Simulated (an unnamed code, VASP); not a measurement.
## ZnGeP2 in two plane-wave programs

One calculation is typed for both programs; each brings its own data sets. How far apart do they land? The cell is taken from a series of runs on this material, whose earlier steps may have relaxed, scaled, displaced or heated it; both programs get it as it stands.

Calculated with the unnamed code; plane waves, with VASP 6.6.1 beside it; LDA.

**1. The starting structure**

It takes space group P-4m2 (No. 115, tetragonal). Conventional cell: a = 3.769 Å, b = 3.769 Å, c = 5.394 Å, α = 90.00°, β = 90.00°, γ = 90.00°. Nearest to Zn lie 4 P at 2.30 Å. Nearest to Ge lie 4 P at 2.34 Å. Nearest to P lie 2 Zn at 2.30 Å and 2 Ge at 2.34 Å. Farther neighbours are not listed.

Coordinates:

```xyz
4
Lattice="3.7695 0.0000 0.0000 0.0000 3.7695 0.0000 0.0000 0.0000 5.3944" Properties=species:S:1:pos:R:3 pbc="T T T"
Zn    0.0000    0.0000    0.0000
Ge    1.8847    1.8847    2.6972
P     0.0000    1.8847    1.3145
P     1.8847    0.0000    4.0799
```

**2. VASP: relaxation of cell and atoms, LDA**

The relaxed volume is the usual yardstick between codes: in a stiff, nearly cubic crystal its relative difference is about their pressure difference at one cell divided by the bulk modulus.

Lines of VASP's logs that name or quote its potential files are left out.

File INCAR:

```
SYSTEM = ZnGeP2
PREC = Accurate
ENCUT = 500
EDIFF = 1E-07
NELM = 120
ISMEAR = 0
SIGMA = 0.01
LREAL = .FALSE.
ALGO = Normal
GGA = PW92
NBANDS = 24
LORBIT = 11
LWAVE = .FALSE.
LCHARG = .FALSE.
ISIF = 3
IBRION = 2
NSW = 80
EDIFFG = -0.005
LASPH = .TRUE.
GGA_COMPAT = .FALSE.
NELMIN = 4
EFERMI = MIDGAP
KPAR = 2
```

File POSCAR:

```
ZnGeP2
1.0
    3.7694740000      0.0000000000      0.0000000000
    0.0000000000      3.7694740000      0.0000000000
    0.0000000000      0.0000000000      5.3944150000
Zn Ge P
1 1 2
Direct
    0.0000000000      0.0000000000      0.0000000000
    0.5000000000      0.5000000000      0.5000000000
    0.0000000000      0.5000000000      0.2436723908
    0.5000000000      0.0000000000      0.7563276092
```

File KPOINTS:

```
Automatic mesh
0
Gamma
8 8 6
0 0 0
```

Potentials, in the order of the species: Zn, Ge_d and P (LDA family, release 64).

On the command line:

```bash
$ mpirun -np 2 vasp_std
```

Numbers of over 12 decimals in the logs are rounded to 6 here.

Output:

```text
[banner, memory and clock lines left out]
running    2 mpi-ranks, on    1 nodes
 distrk:  each k-point on    1 cores,    2 groups
 distr:  one band on    1 cores,    1 groups

 POSCAR found type information on POSCAR ZnGeP
 POSCAR found :  3 types and       4 ions
|                                                                             |
|               ----> ADVICE to this user running VASP <----                  |
|                                                                             |
|     You enforced a specific xc type in the INCAR file but a different       |
|     [... a line on the potential file left out ...]
|     I HOPE YOU KNOW WHAT YOU ARE DOING!                                     |
|                                                                             |

 LDA part: xc-table for (Slater(with rela. corr.)+PW92), standard interpolation
 POSCAR, INCAR and KPOINTS ok, starting setup
 FFT: planning ... GRIDC
 FFT: planning ... GRID_SOFT
 FFT: planning ... GRID
 WAVECAR not read
 entering main loop
       N       E                     dE             d eps       ncg     rms          rms(c)
DAV:   1     0.249783826869E+03    0.24978E+03   -0.17492E+04  3256   0.268E+03
DAV:   2     0.141595335487E+02   -0.23562E+03   -0.22839E+03  2960   0.592E+02
DAV:   3    -0.193479468482E+02   -0.33507E+02   -0.33337E+02  3576   0.146E+02
DAV:   4    -0.205698444676E+02   -0.12219E+01   -0.12214E+01  3304   0.297E+01
DAV:   5    -0.205972438960E+02   -0.27399E-01   -0.27398E-01  3616   0.481E+00    0.816E+00
DAV:   6    -0.199563421376E+02    0.64090E+00   -0.16966E+00  3984   0.334E+01    0.566E+00
DAV:   7    -0.198852825081E+02    0.71060E-01   -0.87264E-01  3464   0.884E+00    0.237E+00
DAV:   8    -0.198720586485E+02    0.13224E-01   -0.57189E-02  3664   0.275E+00    0.743E-01
DAV:   9    -0.198701858491E+02    0.18728E-02   -0.10132E-02  3592   0.735E-01    0.121E-01
DAV:  10    -0.198701770991E+02    0.87500E-05   -0.10183E-03  3864   0.338E-01    0.710E-02
DAV:  11    -0.198701881386E+02   -0.11040E-04   -0.75816E-05  3464   0.108E-01    0.438E-02
DAV:  12    -0.198701936840E+02   -0.55454E-05   -0.14408E-05  3880   0.507E-02    0.858E-03
DAV:  13    -0.198701931266E+02    0.55734E-06   -0.22968E-06  3608   0.254E-02    0.295E-03
DAV:  14    -0.198701931493E+02   -0.22658E-07   -0.51059E-07  3464   0.429E-03
   1 F= -.19870193E+02 E0= -.19870193E+02  d E =-.198702E+02
 curvature:   0.00 expect dE= 0.000E+00 dE for cont linesearch  0.000E+00
 trial: gam= 0.00000 g(F)=  0.770E-04 g(S)=  0.131E-04 ort = 0.000E+00 (trialstep = 0.100E+01)
 search vector abs. value=  0.900E-04
 bond charge predicted
       N       E                     dE             d eps       ncg     rms          rms(c)
DAV:   1    -0.198703967773E+02   -0.20365E-03   -0.38789E-03  3824   0.863E-01    0.856E-02
DAV:   2    -0.198702792108E+02    0.11757E-03   -0.57663E-04  3584   0.504E-01    0.392E-02
DAV:   3    -0.198702574125E+02    0.21798E-04   -0.51145E-05  4232   0.110E-01    0.187E-02
DAV:   4    -0.198702501420E+02    0.72705E-05   -0.13553E-05  3856   0.415E-02    0.566E-03
DAV:   5    -0.198702498553E+02    0.28671E-06   -0.13646E-06  3752   0.126E-02    0.353E-03
DAV:   6    -0.198702497571E+02    0.98227E-07   -0.31126E-07  2784   0.577E-03
   2 F= -.19870250E+02 E0= -.19870250E+02  d E =-.566078E-04
 trial-energy change:   -0.000057  1 .order   -0.000054   -0.000090   -0.000017
 step:   1.1864(harm=  1.2392)  dis= 0.00162  next Energy=   -19.870251 (dE=-0.582E-04)
 bond charge predicted
       N       E                     dE             d eps       ncg     rms          rms(c)
DAV:   1    -0.198702570100E+02   -0.71547E-05   -0.13497E-04  3824   0.158E-01    0.159E-02
DAV:   2    -0.198702529560E+02    0.40539E-05   -0.19719E-05  3608   0.929E-02    0.724E-03
DAV:   3    -0.198702522010E+02    0.75507E-06   -0.17854E-06  4272   0.207E-02    0.346E-03
DAV:   4    -0.198702519540E+02    0.24700E-06   -0.46366E-07  3376   0.766E-03    0.106E-03
DAV:   5    -0.198702519433E+02    0.10633E-07   -0.42744E-08  1600   0.241E-03
   3 F= -.19870252E+02 E0= -.19870252E+02  d E =-.587940E-04
 curvature:  -0.59 expect dE=-0.454E-05 dE for cont linesearch -0.625E-09
 trial: gam= 0.08209 g(F)=  0.118E-05 g(S)=  0.652E-05 ort = 0.309E-06 (trialstep = 0.104E+01)
 search vector abs. value=  0.836E-05
 reached required accuracy - stopping structural energy minimisation
```

Parts of OUTCAR (step 2):

```text
ion  position               nearest neighbor table
   1  0.000  0.000  0.000-   3 2.30   4 2.30   3 2.30   4 2.30
   2  0.500  0.500  0.500-   3 2.34   4 2.34   4 2.34   3 2.34
   3  0.000  0.500  0.244-   1 2.30   1 2.30   2 2.34   2 2.34
   4  0.500  0.000  0.756-   1 2.30   1 2.30   2 2.34   2 2.34

  LATTYP: Found a simple tetragonal cell.
 ALAT       =     3.7694740000
 C/A-ratio  =     1.4310789781

 Subroutine GETGRP returns: Found  8 space group operations
 (whereof  8 operations were pure point group operations)

The static configuration has the point symmetry D_2d.

 Found     60 irreducible k-points:

   k-points           NKPTS =     60   k-points in BZ     NKDIM =     60   number of bands    NBANDS=     24

   dimension x,y,z NGX =    28 NGY =   28 NGZ =   40
   dimension x,y,z NGXF=    56 NGYF=   56 NGZF=   80

   ENCUT  =  500.0 eV  36.75 Ry    6.06 a.u.   6.87  6.87  9.84*2*pi/ulx,y,z

   NELECT =      36.0000    total number of electrons

 k-points in reciprocal lattice and weights: Automatic mesh
   0.00000000  0.00000000  0.00000000       0.003
   0.12500000  0.00000000  0.00000000       0.010
   0.25000000  0.00000000  0.00000000       0.010
   0.37500000  0.00000000  0.00000000       0.010
   0.50000000  0.00000000  0.00000000       0.005
   0.12500000  0.12500000  0.00000000       0.010
   0.25000000  0.12500000  0.00000000       0.021
   0.37500000  0.12500000  0.00000000       0.021
   0.50000000  0.12500000  0.00000000       0.010
[...]
0.50000000  0.37500000  0.50000000       0.010
   0.50000000  0.50000000  0.50000000       0.003

 average (electrostatic) potential at core
       1 -35.7211       2 -75.8205       3 -84.8560       4 -84.8560

 E-fermi :   4.8444

 k-point     1 :       0.0000    0.0000    0.0000
  band No.  band energies     occupation
    ...
     14       1.3059      2.00000
     15       1.3059      2.00000
     16       4.5686      2.00000
     17       4.7763      2.00000
     18       4.7763      2.00000
     19       5.0994      0.00000
     20       5.5438      0.00000
     21       7.5272      0.00000
     22       7.9748      0.00000
     23       7.9748      0.00000
    ...

 k-point     2 :       0.1250    0.0000    0.0000
  band No.  band energies     occupation
    ...
     14       0.6873      2.00000
     15       1.4164      2.00000
     16       3.6261      2.00000
     17       4.1053      2.00000
     18       4.7233      2.00000
     19       5.4771      0.00000
     20       6.5206      0.00000
     21       7.9453      0.00000
     22       8.0864      0.00000
     23       8.1209      0.00000
    ...

 k-point     3 :       0.2500    0.0000    0.0000
  band No.  band energies     occupation
    ...
     14      -0.0180      2.00000
     15       1.7186      2.00000
     16       2.0539      2.00000
     17       3.0059      2.00000
     18       4.5439      2.00000
     19       5.7583      0.00000
     20       8.0506      0.00000
     21       8.3948      0.00000
     22       8.5721      0.00000
     23       8.9297      0.00000
    ...

  Total       -0.0160083     -0.0160083     -0.0052934      0.0000000      0.0000000      0.0000000
  in kB       -0.3343620     -0.3343620     -0.1105611      0.0000000      0.0000000      0.0000000
  external PRESSURE =      -0.2597617 kB  Pullay stress =       0.0000000 kB

  energy-cutoff  :      500.00
  volume of cell :       76.71
      direct lattice vectors                 reciprocal lattice vectors
     3.770683845  0.000000000  0.000000000     0.265203884  0.000000000 -0.000000000
     0.000000000  3.770683845  0.000000000     0.000000000  0.265203884  0.000000000
     0.000000000  0.000000000  5.395097177    -0.000000000  0.000000000  0.185353473

 POSITION                                       TOTAL-FORCE (eV/Angst)
 -----------------------------------------------------------------------------------
      0.00000      0.00000      0.00000         0.000000     -0.000000      0.000000
      1.88534      1.88534      2.69755        -0.000000      0.000000      0.000000
      0.00000      1.88534      1.31625         0.000000     -0.000000      0.003499
      1.88534      0.00000      4.07884        -0.000000     -0.000000     -0.003499
 -----------------------------------------------------------------------------------
    total drift:                                0.000000      0.000000      0.000000

  FREE ENERGIE OF THE ION-ELECTRON SYSTEM (eV)
  ---------------------------------------------------
  free  energy   TOTEN  =       -19.8702519433 eV

  energy  without entropy=      -19.8702519433  energy(sigma->0) =      -19.87025194

 reached required accuracy - stopping structural energy minimisation

 total charge
# of ion       s       p       d       tot
------------------------------------------
    1        0.617   0.652   9.749  11.017
    2        1.114   1.240  10.082  12.435
    3        1.032   1.505   0.000   2.537
    4        1.032   1.505   0.000   2.537
--------------------------------------------------
tot          3.795   4.901  19.831  28.527

[... 3 further parts left out ...]
```

**3. The unnamed code: relaxation of cell and atoms, LDA**

The unnamed code runs on its default PAW (the set named soft_2) files.

The same cell, functional (in two slightly different forms), mesh and smearing now go to the unnamed code, which takes its cutoff from its data sets.

File input.yaml:

```yaml
crystal:
  lattice:
    - [3.7694737126, 0.0, 0.0]
    - [0.0, 3.7694737126, 0.0]
    - [0.0, 0.0, 5.3944150171]
  atoms:
    - { symbol: Zn, position: [0.0, 0.0, 0.0] }
    - { symbol: Ge, position: [0.5, 0.5, 0.5] }
    - { symbol: P, position: [0.0, 0.5, 0.2436724251] }
    - { symbol: P, position: [0.5, 0.0, 0.7563275749] }
kpoints:
  mp_grid: { grid: [8, 8, 6] }
hamiltonian:
  xc: lda
scf:
  occupations: { method: gaussian, width: 0.01 }
output:
  forces: true
  stress: true
  eigenvalues: true
relax:
  adjacent_minimum: "off"
  f_tol: 0.005
  max_steps: 80
  cell: { stress_tol: 0.05 }
```

On the command line:

```bash
$ dft run input.yaml --threads 4 --pin off --max-ram 7168MiB --backend cpu --events-out ev --progress --plain --runs-dir out
```

Output:

```text
Engine: dft, aarch64-unknown-linux-gnu
Pseudopotentials: kind: paw
Pseudopotential: Zn, paw, valence charge 12, recommended cutoff 420 eV (normal), Zn.paw
Pseudopotential: Ge, paw, valence charge 14, recommended cutoff 420 eV (normal), Ge.paw
Pseudopotential: P, paw, valence charge 5, recommended cutoff 420 eV (normal), P.paw
Functional definition: SPW92
  exchange = slater_x
  correlation = pw_c
Crystal: 4 atoms, lattice volume = 76.649 Å³
Basis set: ecut = 420 eV, 1475 PW (Γ)
Bands: 22, of which v1, the nominal top of the filled ones, is band 18 counted from 1 (17 counted from 0)
Symmetry: 8 space group operations
Space group: P-4m2 (ITA 115), of the structure as read, at distance tolerance 4.2e-5 Å
k-points: 60 of 384 (time reversal used)
Non-local potential: Zn, projectors of the file, l = 0: 2, l = 1: 2, l = 2: 3, l = 3: 1
Non-local potential: Ge, projectors of the file, l = 0: 2, l = 1: 2, l = 2: 3, l = 3: 1
Non-local potential: P, projectors of the file, l = 0: 2, l = 1: 2, l = 2: 2
PAW form: soft (Blöchl's): semilocal exchange-correlation on the pseudo side does not see the compensation charge
PAW frozen core: Zn, regenerated for the run's functional, and the local potential with it (the file was generated under x = pbe(κ = 0.804, μ = 0.219515), c = pbe(β = 0.066725))
PAW frozen core: Ge, regenerated for the run's functional, and the local potential with it (the file was generated under x = pbe(κ = 0.804, μ = 0.219515), c = pbe(β = 0.066725))
PAW frozen core: P, regenerated for the run's functional, and the local potential with it (the file was generated under x = pbe(κ = 0.804, μ = 0.219515), c = pbe(β = 0.066725))
PAW one-centre angular grid: Zn, 590 points (default); XC on 64 Gauss nodes
PAW one-centre angular grid: Ge, 590 points (default); XC on 64 Gauss nodes
PAW one-centre angular grid: P, 110 points (default); XC on 64 Gauss nodes
Initial density: superposition of atomic densities (neutral atoms: chi_scale 0, normalization atom), corrected by the library's trained network
Initial wavefunctions: pseudopotential atomic-orbital guess
Functional: x = slater, c = lda
SCF iter   1: F=—  HF=-8914.672198 eV  |F-HF|=—  |Δ(HF+E_count)|=         —  Δρ=5.27e-3  dr2=1.63e-2  ethr=1.77e-3  ⟨swp⟩=7.1  Hψ=7198  notcnv=0
preconditioner: auto → Resta (q_TF=auto, 2.405 Å⁻¹)  ε∞=4.0  [insulator: Δε(μ)=0.101 eV  Ē_g=14.643 eV  σ=0.010 eV  W_gap=1.00  n_scr=20 (ndim 8)  ℏωp=25.4 eV  f_vac=0.003  D(μ)=0.00/eV (n_scr^D=0)  ε∞_Penn≈4.0]
SCF iter   2: F=—  HF=-8914.665930 eV  |F-HF|=—  |Δ(HF+E_count)|=   6.27e-3  Δρ=2.73e-3  dr2=4.45e-3  ethr=4.54e-5  ⟨swp⟩=2.2  Hψ=2348  notcnv=0
SCF iter   3: F=—  HF=-8914.665292 eV  |F-HF|=—  |Δ(HF+E_count)|=   6.38e-4  Δρ=1.78e-3  dr2=1.39e-3  ethr=1.23e-5  ⟨swp⟩=3.0  Hψ=2782  notcnv=0
SCF iter   4: F=—  HF=-8914.664560 eV  |F-HF|=—  |Δ(HF+E_count)|=   7.32e-4  Δρ=3.11e-4  dr2=5.17e-5  ethr=3.85e-6  ⟨swp⟩=2.2  Hψ=2284  notcnv=0
SCF iter   5: F=—  HF=-8914.664568 eV  |F-HF|=—  |Δ(HF+E_count)|=   8.05e-6  Δρ=2.54e-4  dr2=2.73e-5  ethr=1.44e-7  ⟨swp⟩=2.0  Hψ=2443  notcnv=0
SCF iter   6: F=—  HF=-8914.664532 eV  |F-HF|=—  |Δ(HF+E_count)|=   3.59e-5  Δρ=5.20e-5  dr2=1.40e-6  ethr=7.57e-8  ⟨swp⟩=2.0  Hψ=2363  notcnv=0
SCF iter   7: F=-8914.664531 eV  HF=-8914.664531 eV  |F-HF|=5.96e-9  |Δ(HF+E_count)|=   7.78e-7  Δρ=9.16e-6  dr2=7.62e-8  ethr=2.78e-10  ⟨swp⟩=5.0  Hψ=7402  notcnv=0
SCF 1 converged in 7 iterations: F = -8914.664531 eV  dr2 = 7.62e-8
  greatest PAW one-centre occupation: 0.998 electrons in one spin orbital (limit 2), on the Ge atom at site 1 (counted from 0), in its partial waves of l = 2
relax step   1: F+E_penalty+E_count = -8914.66453131 eV  Δ(F+E_penalty+E_count) = +0.000e0 eV  max|allowed force component| = 1.110e-4 eV/Å  Δτ_max = 0.0000 Å  P = -0.030 GPa  Ω = 76.649 Å³  (7 SCF iters, dr2 threshold 1.00e-7 eV, accepted)
[...]
relax step   2: F+E_penalty+E_count = -8914.66454172 eV  Δ(F+E_penalty+E_count) = -1.041e-5 eV  max|allowed force component| = 1.756e-3 eV/Å  Δτ_max = 0.0000 Å  P = -0.010 GPa  Ω = 76.632 Å³  energy of the carried Pulay correction = +6.268e-6 eV  (4 SCF iters, dr2 threshold 6.78e-9 eV, accepted)
[...]
relax step   3: F+E_penalty+E_count = -8914.66454015 eV  Δ(F+E_penalty+E_count) = +1.571e-6 eV  max|allowed force component| = 1.755e-3 eV/Å  Δτ_max = 0.0000 Å  P = -0.010 GPa  Ω = 76.632 Å³  stress off target by 1.12e-2 GPa  SCF on the basis re-selected at this cell (its energy is not comparable with the rows above)  (4 SCF iters)
basis re-selected at this cell: Δ(F+E_penalty+E_count) = +1.571e-6 eV, ΔP = -0.000 GPa vs the last step (what re-selecting the basis moved, of the pressure what is left beyond the Pulay correction that the steps carried, after the strain that the cell walked since its last selection, with what the two solves' SCF thresholds leave and, on support functions, any second-order correction that the steps lacked; it is no m [...]
SCF converged after 4 iterations
Free energy (F): -8914.664540 eV
Harris-Foulkes:  -8914.664540 eV  (|F-HF|=1.64e-11)
Internal energy: -8914.664540 eV  (E = F + TS)
E sigma→0 (E₀):  -8914.664540 eV
Fermi energy:    7.893318 eV
--- Per-component energies (eV) ---
  E_band       = -135.511335
  E_kinetic    = 386.372436
  E_local      = -4580.665636  (includes V_loc(G=0)·N_el)
  E_nonlocal   = 1105.697781
  E_hartree    = 1960.726474
  E_xc         = -335.052086
  E_vxc        = -242.859724  (∫ρ·V_xc dr)
  E_paw        = -4774.147355  (= ΣΔE_a)
  E_vpaw       = -725.509159  (= ΣTr[D̂ρ^β])
  E_aug_tail   = -0.000089  (compensation charges beyond the density's cutoff)
  E_ewald      = -2681.296236
  E_core_change = 3.700171  (= ΣΔE_core)
  E_smearing   = -0.000000  (= −TS)
  E_closure    = 0.000000  (closes the sum)
  Σ components = -8914.664540   (vs F -8914.664540, Δ=0.00e0)
--- Forces (eV/Å), atoms counted from 1 ---
  atom   1  Zn     0.00000000     0.00000000     0.00000000
  atom   2  Ge     0.00000000     0.00000000     0.00000000
  atom   3  P     -0.00000000    -0.00000000    -0.00175502
  atom   4  P     -0.00000000    -0.00000000     0.00175502
  max |Σ_I F_I| component: 1.67e-16 eV/Å
--- Stress (GPa, compression-positive) ---
       -0.011202       0.000000       0.000000
        0.000000      -0.011202       0.000000
        0.000000       0.000000      -0.007878
  P = ⅓ Tr σ = -0.0101 GPa (-0.101 kbar)
--- Band table (eV; the first three rows and the last of 60) ---
  k-point 0: bands = [... 14 lower, 4.3608, 7.6318, 7.8364, 7.8364, 8.1388, 8.5994, 10.5669, 11.0205]
  k-point 1: bands = [... 14 lower, 4.4693, 6.6384, 7.4614, 7.4614, 8.4961, 8.8536, 11.0938, 11.3603]
  k-point 2: bands = [... 14 lower, 4.7442, 5.2652, 6.7943, 6.7943, 8.6437, 9.1739, 11.2156, 12.0069]
  k-point 59: bands = [... 14 lower, 3.1530, 3.7406, 3.7406, 4.3193, 11.0614, 11.8351, 11.8351, 12.7826]
--- Relaxed structure (2 steps of the walk, 2 accepted, 1 SCFs on fresh bases) ---
  F+E_penalty+E_count = -8914.66454015 eV   max|allowed force component| = 1.755e-3 eV/Å   (the final SCF, on the basis selected at the relaxed cell)
  cell:  # Å, volume = 76.6325 Å³
    - [3.769765, 0, 0]
    - [0, 3.769765, 0]
    - [0, 0, 5.392426]
  atoms:
    - { symbol: Zn, position: [0, 0, 0.0] }
    - { symbol: Ge, position: [0.5, 0.5, 0.5] }
    - { symbol: P, position: [0, 0.5, 0.243673] }
    - { symbol: P, position: [0.5, 0, 0.756327] }
```

The job ended after 23 s (4 threads of Arm Neoverse N1, shared host; peak memory 0.41 GiB).

In the SCF lines HF is the Harris–Foulkes energy and dr2 the Hartree energy of the density residual, in eV; the loop may stop once dr2 is under the threshold and the program's other checks hold. Hψ counts applications of the Hamiltonian.

**4. Side by side**

Known differences besides the potentials themselves: the cutoff is 420 eV in the unnamed code and 500 eV in VASP; VASP's log shows a relativistic correction to its local exchange, the unnamed code's none; the unnamed code adds a Pulay correction to the stress that steers its cell, VASP none. Total energies have different zeros and are not compared.

The two programs side by side:

```tsv
quantity	unnamed code	VASP	difference
volume (Å³)	76.63	76.71	-0.10 %
edge a after relaxation, in the typed setting (Å)	3.770	3.771	-0.02 %
edge c after relaxation, in the typed setting (Å)	5.392	5.395	-0.05 %
```

**5. What came out**

| Quantity | Value |
| --- | --- |
| difference in volume (relaxation of cell and atoms, LDA) | -0.098 % |

**Reading.** The difference in volume is -0.098 % (relaxation of cell and atoms, LDA), within the 1.2 % picked in this series as the mark of a large difference, as far as the stopping tolerances let one tell. How closely two codes agree says nothing of how well the functional describes the real material.

[Lines on the potential files, build, host, timing and source positions are cut from VASP's logs without a mark.]

[Logs are printed without paths, hosts, clocks, repeated set-up lines and the standing remarks that a program may print on its own settings, such as how far it seeks lower states.]

[Hosts, paths, dates, database ids (printed as entryN), source tags and the programs' standing remarks are cut or masked in the printed files.]

[VASP runs that did not converge can be left out without a line of their own.]
